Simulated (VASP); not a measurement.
# PbO2 (Plattnerite): accuracy against cost in the speed settings and PAW data sets, part 2 of 4

Aim: find what the speed settings and PAW data sets change for PbO2 (Plattnerite), and what they cost. The series runs use PBE. The start is a cell from a database of measured crystal structures.

VASP 6.6.1, plane waves and PAW; the level of theory is named at each step.

Still holding for the runs below: Spin-orbit coupling is off here; with elements this heavy it splits and shifts levels by tenths of an eV or more.

So far. Step 5 (Speed settings: KPAR = 2, NCORE = 1): Against the first of the series the energy stays within 0.01 meV an atom and the pressure within 0.01 GPa, after 14 cycles in 15 s.

### 6. Speed settings: KPAR = 2, NCORE = 4

Level of this step: PBE; plane waves and PAW (Pb_d, O) (VASP).

Input file INCAR:

```
SYSTEM = PbO2
PREC = Accurate
ENCUT = 520
EDIFF = 1E-06
NELM = 100
ISMEAR = -1
SIGMA = 0.05
LREAL = .FALSE.
ALGO = Normal
GGA = PE
NBANDS = 32
LORBIT = 11
LWAVE = .FALSE.
LCHARG = .FALSE.
KPAR = 2
NCORE = 4
ISIF = 2
```

Input file POSCAR:

```
PbO2
1.0
    4.9577000000      0.0000000000      0.0000000000
    0.0000000000      4.9577000000      0.0000000000
    0.0000000000      0.0000000000      3.3879000000
Pb O
2 4
Direct
    0.0000000000      0.0000000000      0.0000000000
    0.5000000000      0.5000000000      0.5000000000
    0.3072000000      0.3072000000      0.0000000000
    0.1928000000      0.8072000000      0.5000000000
    0.6928000000      0.6928000000      0.0000000000
    0.8072000000      0.1928000000      0.5000000000
```

Input file KPOINTS:

```
Automatic mesh
0
Gamma
5 5 7
0 0 0
```

The projector-augmented-wave data sets are Pb_d and O (PBE family, release 64).

Command:

```console
mpirun -np 8 vasp_std
```

The program printed:

```text
[banner, memory and clock lines left out]
running    8 mpi-ranks, on    1 nodes
[...]
LDA part: xc-table for (Slater+PW92), standard interpolation
 POSCAR, INCAR and KPOINTS ok, starting setup
[...]
entering main loop
       N       E                     dE             d eps       ncg     rms          rms(c)
DAV:   1     0.680635551127E+03    0.68064E+03   -0.26410E+04  1536   0.199E+03
[... 10 cycles as in an earlier step ...]
DAV:  12    -0.317035834446E+02    0.89011E-05   -0.46149E-05  2384   0.603E-02    0.145E-02
DAV:  13    -0.317035792023E+02    0.42423E-05   -0.20561E-05  2136   0.598E-02    0.494E-03
DAV:  14    -0.317035799777E+02   -0.77535E-06   -0.26640E-06  1592   0.181E-02
   1 F= -.31703580E+02 E0= -.31702605E+02  d E =-.195083E-02
```

It took 12 s on 8 MPI ranks of AMD EPYC 7R43, shared host; peak memory 0.86 GiB; 74 s of CPU time.

From OUTCAR (step 6):

```text
  Total        4.4148373      4.4148373      5.5323762     -0.0000000      0.0000000      0.0000000
  in kB       84.9442942     84.9442942    106.4464593     -0.0000000      0.0000000      0.0000000
  external PRESSURE =      92.1116826 kB  Pullay stress =       0.0000000 kB

  FREE ENERGIE OF THE ION-ELECTRON SYSTEM (eV)
  ---------------------------------------------------
  free  energy   TOTEN  =       -31.7035799777 eV

  energy  without entropy=      -31.7016291461  energy(sigma->0) =      -31.70260456

[... 3 parts as in an earlier step ...]

[... 1 further part left out ...]
[key lines of the parts left out:]
E-fermi :   4.5119
```

Against the first of the series the energy stays within 0.01 meV an atom and the pressure within 0.01 GPa, after 14 cycles in 12 s.

### 7. Speed settings: KPAR = 8, NCORE = 1

INCAR, as its differences from that of step 6:

```diff
@@ -14,4 +14,4 @@
 LCHARG = .FALSE.
-KPAR = 2
-NCORE = 4
+KPAR = 8
+NCORE = 1
 ISIF = 2
```

POSCAR is that of step 6.

KPOINTS is that of step 6.

Command:

```console
mpirun -np 8 vasp_std
```

The program printed:

```text
[banner, memory and clock lines left out]
running    8 mpi-ranks, on    1 nodes
[...]
[... a notice as in an earlier step ...]

 LDA part: xc-table for (Slater+PW92), standard interpolation
 POSCAR, INCAR and KPOINTS ok, starting setup
[...]
entering main loop
       N       E                     dE             d eps       ncg     rms          rms(c)
[... 1 cycle as in an earlier step ...]
DAV:   2     0.513222140393E+02   -0.62931E+03   -0.60569E+03  1704   0.537E+02
DAV:   3    -0.342690357561E+02   -0.85591E+02   -0.83894E+02  2024   0.218E+02
DAV:   4    -0.374122828049E+02   -0.31432E+01   -0.31358E+01  1840   0.466E+01
DAV:   5    -0.375400768778E+02   -0.12779E+00   -0.12777E+00  2136   0.880E+00    0.142E+01
[...]
DAV:  12    -0.317035834442E+02    0.89013E-05   -0.46149E-05  2384   0.603E-02    0.145E-02
DAV:  13    -0.317035792025E+02    0.42417E-05   -0.20561E-05  2136   0.598E-02    0.494E-03
DAV:  14    -0.317035799773E+02   -0.77475E-06   -0.26640E-06  1592   0.181E-02
   1 F= -.31703580E+02 E0= -.31702605E+02  d E =-.195083E-02
```

Run time: 16 s. Hardware: 8 MPI ranks; peak memory 1.6 GiB; 96 s of CPU time.

OUTCAR, selected parts (step 7):

```text
  Total        4.4148381      4.4148381      5.5323769      0.0000000      0.0000000      0.0000000
  in kB       84.9443113     84.9443113    106.4464728      0.0000000      0.0000000      0.0000000
  external PRESSURE =      92.1116985 kB  Pullay stress =       0.0000000 kB

 POSITION                                       TOTAL-FORCE (eV/Angst)
 -----------------------------------------------------------------------------------
      0.00000      0.00000      0.00000        -0.000000      0.000000     -0.000000
      2.47885      2.47885      1.69395        -0.000000      0.000000     -0.000000
      1.52301      1.52301      0.00000        -0.047551     -0.047551     -0.000000
      0.95584      4.00186      1.69395         0.047551     -0.047551     -0.000000
      3.43469      3.43469      0.00000         0.047551      0.047551      0.000000
      4.00186      0.95584      1.69395        -0.047551      0.047551      0.000000
 -----------------------------------------------------------------------------------
    total drift:                                0.000000     -0.000000     -0.000000

  FREE ENERGIE OF THE ION-ELECTRON SYSTEM (eV)
  ---------------------------------------------------
  free  energy   TOTEN  =       -31.7035799773 eV

  energy  without entropy=      -31.7016291457  energy(sigma->0) =      -31.70260456

[... 2 parts as in an earlier step ...]

[... 1 further part left out ...]
[key lines of the parts left out:]
E-fermi :   4.5119
```

Against the first of the series the energy stays within 0.01 meV an atom and the pressure within 0.01 GPa, after 14 cycles in 16 s.

### 8. Speed settings: LREAL = Auto

INCAR, as its differences from that of step 7:

```diff
@@ -7,3 +7,3 @@
 SIGMA = 0.05
-LREAL = .FALSE.
+LREAL = Auto
 ALGO = Normal
@@ -15,3 +15,2 @@
 KPAR = 8
-NCORE = 1
 ISIF = 2
```

POSCAR is that of step 7.

KPOINTS is that of step 7.

Command:

```console
mpirun -np 8 vasp_std
```

The program printed:

```text
[banner, memory and clock lines left out]
running    8 mpi-ranks, on    1 nodes
[...]
[... a notice as in an earlier step ...]

|                                                                             |
|               ----> ADVICE to this user running VASP <----                  |
|                                                                             |
|     You have a (more or less) 'small supercell' and for smaller cells       |
|     it is recommended to use the reciprocal-space projection scheme!        |
|     The real-space optimization is not efficient for small cells and it     |
|     is also less accurate ...                                               |
|     Therefore, set LREAL=.FALSE. in the INCAR file.                         |
|                                                                             |

 LDA part: xc-table for (Slater+PW92), standard interpolation
 POSCAR, INCAR and KPOINTS ok, starting setup
[...]
entering main loop
       N       E                     dE             d eps       ncg     rms          rms(c)
DAV:   1     0.680633754822E+03    0.68063E+03   -0.26410E+04  1536   0.199E+03
DAV:   2     0.513225145709E+02   -0.62931E+03   -0.60569E+03  1704   0.537E+02
DAV:   3    -0.342689041567E+02   -0.85591E+02   -0.83893E+02  2024   0.218E+02
DAV:   4    -0.374121933582E+02   -0.31433E+01   -0.31358E+01  1840   0.466E+01
[...]
DAV:  12    -0.317035819800E+02    0.88980E-05   -0.46162E-05  2384   0.603E-02    0.145E-02
DAV:  13    -0.317035777407E+02    0.42393E-05   -0.20548E-05  2136   0.598E-02    0.494E-03
DAV:  14    -0.317035785160E+02   -0.77528E-06   -0.26635E-06  1592   0.181E-02
   1 F= -.31703579E+02 E0= -.31702603E+02  d E =-.195158E-02
```

Elapsed: 22 s, on 8 MPI ranks; peak memory 1.5 GiB.

Parts of OUTCAR (step 8):

```text
  Total        4.4145765      4.4145765      5.5229956     -0.0000000      0.0000000      0.0000000
  in kB       84.9392775     84.9392775    106.2659698     -0.0000000      0.0000000      0.0000000
  external PRESSURE =      92.0481749 kB  Pullay stress =       0.0000000 kB

 POSITION                                       TOTAL-FORCE (eV/Angst)
 -----------------------------------------------------------------------------------
      0.00000      0.00000      0.00000         0.000000     -0.000000     -0.000000
      2.47885      2.47885      1.69395         0.000000     -0.000000     -0.000000
      1.52301      1.52301      0.00000        -0.045500     -0.045500      0.000000
      0.95584      4.00186      1.69395         0.045500     -0.045500     -0.000000
      3.43469      3.43469      0.00000         0.045500      0.045500     -0.000000
      4.00186      0.95584      1.69395        -0.045500      0.045500     -0.000000
 -----------------------------------------------------------------------------------
    total drift:                                0.000000     -0.000000     -0.000000

  FREE ENERGIE OF THE ION-ELECTRON SYSTEM (eV)
  ---------------------------------------------------
  free  energy   TOTEN  =       -31.7035785160 eV

  energy  without entropy=      -31.7016269372  energy(sigma->0) =      -31.70260273

[... 2 parts as in an earlier step ...]

[... 1 further part left out ...]
[key lines of the parts left out:]
E-fermi :   4.5119
```

Against the first of the series the energy stays within 0.01 meV an atom; the pressure moves by -0.01 GPa, after 14 cycles in 22 s.

### 9. Speed settings: NSIM = 1

INCAR, as its differences from that of step 8:

```diff
@@ -7,3 +7,3 @@
 SIGMA = 0.05
-LREAL = Auto
+LREAL = .FALSE.
 ALGO = Normal
@@ -16 +16,2 @@
 ISIF = 2
+NSIM = 1
```

POSCAR is that of step 8.

KPOINTS is that of step 8.

Command:

```console
mpirun -np 8 vasp_std
```

The program printed:

```text
[... set-up lines as in an earlier step ...]
 entering main loop
       N       E                     dE             d eps       ncg     rms          rms(c)
DAV:   1     0.850948320653E+03    0.85095E+03   -0.23565E+04  1570   0.199E+03
DAV:   2     0.151042779137E+03   -0.69991E+03   -0.66427E+03  1620   0.605E+02
DAV:   3    -0.186366074995E+02   -0.16968E+03   -0.15997E+03  1702   0.298E+02
DAV:   4    -0.370997982344E+02   -0.18463E+02   -0.18022E+02  2146   0.101E+02
[...]
DAV:  12    -0.317035862347E+02   -0.33575E-05   -0.46237E-05  1986   0.555E-02    0.195E-02
DAV:  13    -0.317035795319E+02    0.67028E-05   -0.34618E-05  1746   0.728E-02    0.536E-03
DAV:  14    -0.317035799815E+02   -0.44959E-06   -0.34891E-06  1242   0.173E-02
   1 F= -.31703580E+02 E0= -.31702605E+02  d E =-.195083E-02
```

Run time: 15 s. Hardware: 8 MPI ranks; peak memory 1.6 GiB; 92 s of CPU time.

From OUTCAR (step 9):

```text
  Total        4.4202991      4.4202991      5.5378990     -0.0000000      0.0000000      0.0000000
  in kB       85.0493826     85.0493826    106.5527202     -0.0000000      0.0000000      0.0000000
  external PRESSURE =      92.2171618 kB  Pullay stress =       0.0000000 kB

 POSITION                                       TOTAL-FORCE (eV/Angst)
 -----------------------------------------------------------------------------------
      0.00000      0.00000      0.00000         0.000000      0.000000      0.000000
      2.47885      2.47885      1.69395         0.000000      0.000000      0.000000
      1.52301      1.52301      0.00000        -0.047591     -0.047591     -0.000000
      0.95584      4.00186      1.69395         0.047591     -0.047591     -0.000000
      3.43469      3.43469      0.00000         0.047591      0.047591      0.000000
      4.00186      0.95584      1.69395        -0.047591      0.047591      0.000000
 -----------------------------------------------------------------------------------
    total drift:                                0.000000     -0.000000     -0.000000

  FREE ENERGIE OF THE ION-ELECTRON SYSTEM (eV)
  ---------------------------------------------------
  free  energy   TOTEN  =       -31.7035799815 eV

  energy  without entropy=      -31.7016291467  energy(sigma->0) =      -31.70260456

[... 2 parts as in an earlier step ...]

[... 1 further part left out ...]
[key lines of the parts left out:]
E-fermi :   4.5119
```

Against the first of the series the energy stays within 0.01 meV an atom; the pressure moves by +0.01 GPa, after 14 cycles in 15 s.

### 10. Speed settings: NSIM = 8

INCAR, as its differences from that of step 9:

```diff
@@ -16,2 +16,2 @@
 ISIF = 2
-NSIM = 1
+NSIM = 8
```

POSCAR is that of step 9.

KPOINTS is that of step 9.

Command:

```console
mpirun -np 8 vasp_std
```

The program printed:

```text
[... set-up lines as in an earlier step ...]
 entering main loop
       N       E                     dE             d eps       ncg     rms          rms(c)
DAV:   1     0.509960403696E+03    0.50996E+03   -0.28904E+04  1536   0.199E+03
DAV:   2    -0.423339592396E+01   -0.51419E+03   -0.50758E+03  1904   0.460E+02
DAV:   3    -0.367421654212E+02   -0.32509E+02   -0.32148E+02  1712   0.128E+02
DAV:   4    -0.375202548321E+02   -0.77809E+00   -0.77786E+00  2192   0.226E+01
[...]
DAV:  11    -0.317035957307E+02    0.58569E-05   -0.89277E-05  2416   0.861E-02    0.384E-02
DAV:  12    -0.317035815703E+02    0.14160E-04   -0.51087E-05  2048   0.456E-02    0.856E-03
DAV:  13    -0.317035807480E+02    0.82231E-06   -0.55788E-06  2032   0.235E-02
   1 F= -.31703581E+02 E0= -.31702605E+02  d E =-.195095E-02
```

The job ended after 18 s (8 MPI ranks; peak memory 1.8 GiB).

OUTCAR, selected parts (step 10):

```text
  Total        4.4039451      4.4039451      5.5226153      0.0000000      0.0000000      0.0000000
  in kB       84.7347217     84.7347217    106.2586520      0.0000000      0.0000000      0.0000000
  external PRESSURE =      91.9093652 kB  Pullay stress =       0.0000000 kB

 POSITION                                       TOTAL-FORCE (eV/Angst)
 -----------------------------------------------------------------------------------
      0.00000      0.00000      0.00000         0.000000      0.000000     -0.000000
      2.47885      2.47885      1.69395         0.000000      0.000000     -0.000000
      1.52301      1.52301      0.00000        -0.047525     -0.047525     -0.000000
      0.95584      4.00186      1.69395         0.047525     -0.047525     -0.000000
      3.43469      3.43469      0.00000         0.047525      0.047525      0.000000
      4.00186      0.95584      1.69395        -0.047525      0.047525      0.000000
 -----------------------------------------------------------------------------------
    total drift:                                0.000000     -0.000000     -0.000000

  FREE ENERGIE OF THE ION-ELECTRON SYSTEM (eV)
  ---------------------------------------------------
  free  energy   TOTEN  =       -31.7035807480 eV

  energy  without entropy=      -31.7016297971  energy(sigma->0) =      -31.70260527

[... 2 parts as in an earlier step ...]

[... 1 further part left out ...]
[key lines of the parts left out:]
E-fermi :   4.5122
```

Against the first of the series the energy stays within 0.01 meV an atom; the pressure moves by -0.02 GPa, after 13 cycles in 18 s.

### 11. Speed settings: ALGO = Fast

INCAR, as its differences from that of step 10:

```diff
@@ -8,3 +8,3 @@
 LREAL = .FALSE.
-ALGO = Normal
+ALGO = Fast
 GGA = PE
@@ -16,2 +16 @@
 ISIF = 2
-NSIM = 8
```

POSCAR is that of step 10.

KPOINTS is that of step 10.

Command:

```console
mpirun -np 8 vasp_std
```

The program printed:

```text
[... set-up lines as in an earlier step ...]
 entering main loop
       N       E                     dE             d eps       ncg     rms          rms(c)
[... 5 cycles as in an earlier step ...]
RMM:   6    -0.316372849855E+02    0.59028E+01   -0.21364E+01  2004   0.262E+01    0.412E+00
RMM:   7    -0.317214886038E+02   -0.84204E-01   -0.23309E+00  2046   0.110E+01    0.270E+00
RMM:   8    -0.317010568273E+02    0.20432E-01   -0.44624E-01  1975   0.475E+00    0.519E-01
RMM:   9    -0.317020963185E+02   -0.10395E-02   -0.91114E-02  2435   0.221E+00    0.211E-01
[...]
RMM:  14    -0.317035803449E+02    0.27564E-05   -0.64820E-05  2093   0.495E-02    0.126E-02
RMM:  15    -0.317035798930E+02    0.45186E-06   -0.27613E-05  1834   0.306E-02    0.114E-03
RMM:  16    -0.317035803694E+02   -0.47634E-06   -0.53681E-06  1547   0.155E-02
   1 F= -.31703580E+02 E0= -.31702605E+02  d E =-.195094E-02
```

Elapsed: 20 s, on 8 MPI ranks; peak memory 1.6 GiB; 2 min of CPU time.

Parts of OUTCAR (step 11):

```text
  Total        4.4063702      4.4063702      5.5245056      0.0000000      0.0000000      0.0000000
  in kB       84.7813834     84.7813834    106.2950235      0.0000000      0.0000000      0.0000000
  external PRESSURE =      91.9525968 kB  Pullay stress =       0.0000000 kB

 POSITION                                       TOTAL-FORCE (eV/Angst)
 -----------------------------------------------------------------------------------
      0.00000      0.00000      0.00000         0.000000     -0.000000      0.000000
      2.47885      2.47885      1.69395         0.000000     -0.000000      0.000000
      1.52301      1.52301      0.00000        -0.047545     -0.047545      0.000000
      0.95584      4.00186      1.69395         0.047545     -0.047545      0.000000
      3.43469      3.43469      0.00000         0.047545      0.047545     -0.000000
      4.00186      0.95584      1.69395        -0.047545      0.047545     -0.000000
 -----------------------------------------------------------------------------------
    total drift:                                0.000000     -0.000000     -0.000000

  FREE ENERGIE OF THE ION-ELECTRON SYSTEM (eV)
  ---------------------------------------------------
  free  energy   TOTEN  =       -31.7035803694 eV

  energy  without entropy=      -31.7016294299  energy(sigma->0) =      -31.70260490

[... 2 parts as in an earlier step ...]

[... 1 further part left out ...]
[key lines of the parts left out:]
E-fermi :   4.5124
```

Against the first of the series the energy stays within 0.01 meV an atom; the pressure moves by -0.02 GPa, after 16 cycles in 20 s.

### 12. Speed settings: ISYM = 0

INCAR, as its differences from that of step 11:

```diff
@@ -8,3 +8,3 @@
 LREAL = .FALSE.
-ALGO = Fast
+ALGO = Normal
 GGA = PE
@@ -16 +16,2 @@
 ISIF = 2
+ISYM = 0
```

POSCAR is that of step 11.

KPOINTS is that of step 11.

Command:

```console
mpirun -np 8 vasp_std
```

The program printed:

```text
[... set-up lines as in an earlier step ...]
 entering main loop
       N       E                     dE             d eps       ncg     rms          rms(c)
DAV:   1     0.688059939529E+03    0.68806E+03   -0.26482E+04  5640   0.199E+03
DAV:   2     0.534245630266E+02   -0.63464E+03   -0.60950E+03  6216   0.544E+02
DAV:   3    -0.340811419561E+02   -0.87506E+02   -0.85642E+02  7360   0.222E+02
DAV:   4    -0.373957491950E+02   -0.33146E+01   -0.33049E+01  6680   0.471E+01
[...]
DAV:  12    -0.317035853597E+02    0.75829E-05   -0.42533E-05  8576   0.555E-02    0.185E-02
DAV:  13    -0.317035797797E+02    0.55801E-05   -0.18081E-05  7600   0.565E-02    0.160E-03
DAV:  14    -0.317035797910E+02   -0.11377E-07   -0.32220E-06  5920   0.122E-02
   1 F= -.31703580E+02 E0= -.31702604E+02  d E =-.195080E-02
```

Wall time 45 s (8 MPI ranks); peak memory 2.4 GiB.

Parts of OUTCAR (step 12):

```text
  Total        4.4102009      4.4102053      5.5275494     -0.0000682      0.0000211     -0.0000067
  in kB       84.8550872     84.8551715    106.3535885     -0.0013130      0.0004052     -0.0001288
  external PRESSURE =      92.0212824 kB  Pullay stress =       0.0000000 kB

 POSITION                                       TOTAL-FORCE (eV/Angst)
 -----------------------------------------------------------------------------------
      0.00000      0.00000      0.00000         0.000012     -0.000021     -0.000000
      2.47885      2.47885      1.69395        -0.000014      0.000022     -0.000000
      1.52301      1.52301      0.00000        -0.047502     -0.047504     -0.000004
      0.95584      4.00186      1.69395         0.047512     -0.047514     -0.000013
      3.43469      3.43469      0.00000         0.047506      0.047502      0.000008
      4.00186      0.95584      1.69395        -0.047514      0.047515      0.000009
 -----------------------------------------------------------------------------------
    total drift:                                0.000010     -0.000009     -0.000001

  FREE ENERGIE OF THE ION-ELECTRON SYSTEM (eV)
  ---------------------------------------------------
  free  energy   TOTEN  =       -31.7035797910 eV

  energy  without entropy=      -31.7016289920  energy(sigma->0) =      -31.70260439

[... 1 part as in an earlier step ...]

[... 2 further parts left out ...]
[key lines of the parts left out:]
E-fermi :   4.5118
```

Against the first of the series the energy stays within 0.01 meV an atom; the pressure moves by -0.01 GPa, after 14 cycles in 45 s.

(Continued in part 3 of 4.)

[Lines on the potential files, build, host, timing and source positions are cut from VASP's logs without a mark.]

[Logs are printed without paths, hosts, clocks, repeated set-up lines and the standing remarks that a program may print on its own settings, such as how far it seeks lower states.]

[Hosts, paths, dates, database ids (printed as entryN), source tags and the programs' standing remarks are cut or masked in the printed files.]

[A measured line is paired with the nearest computed mode of its activity, which favours agreement.]

[In band tables of VASP the shares of atoms and orbitals are scaled to a sum of 1 inside the atoms' spheres.]
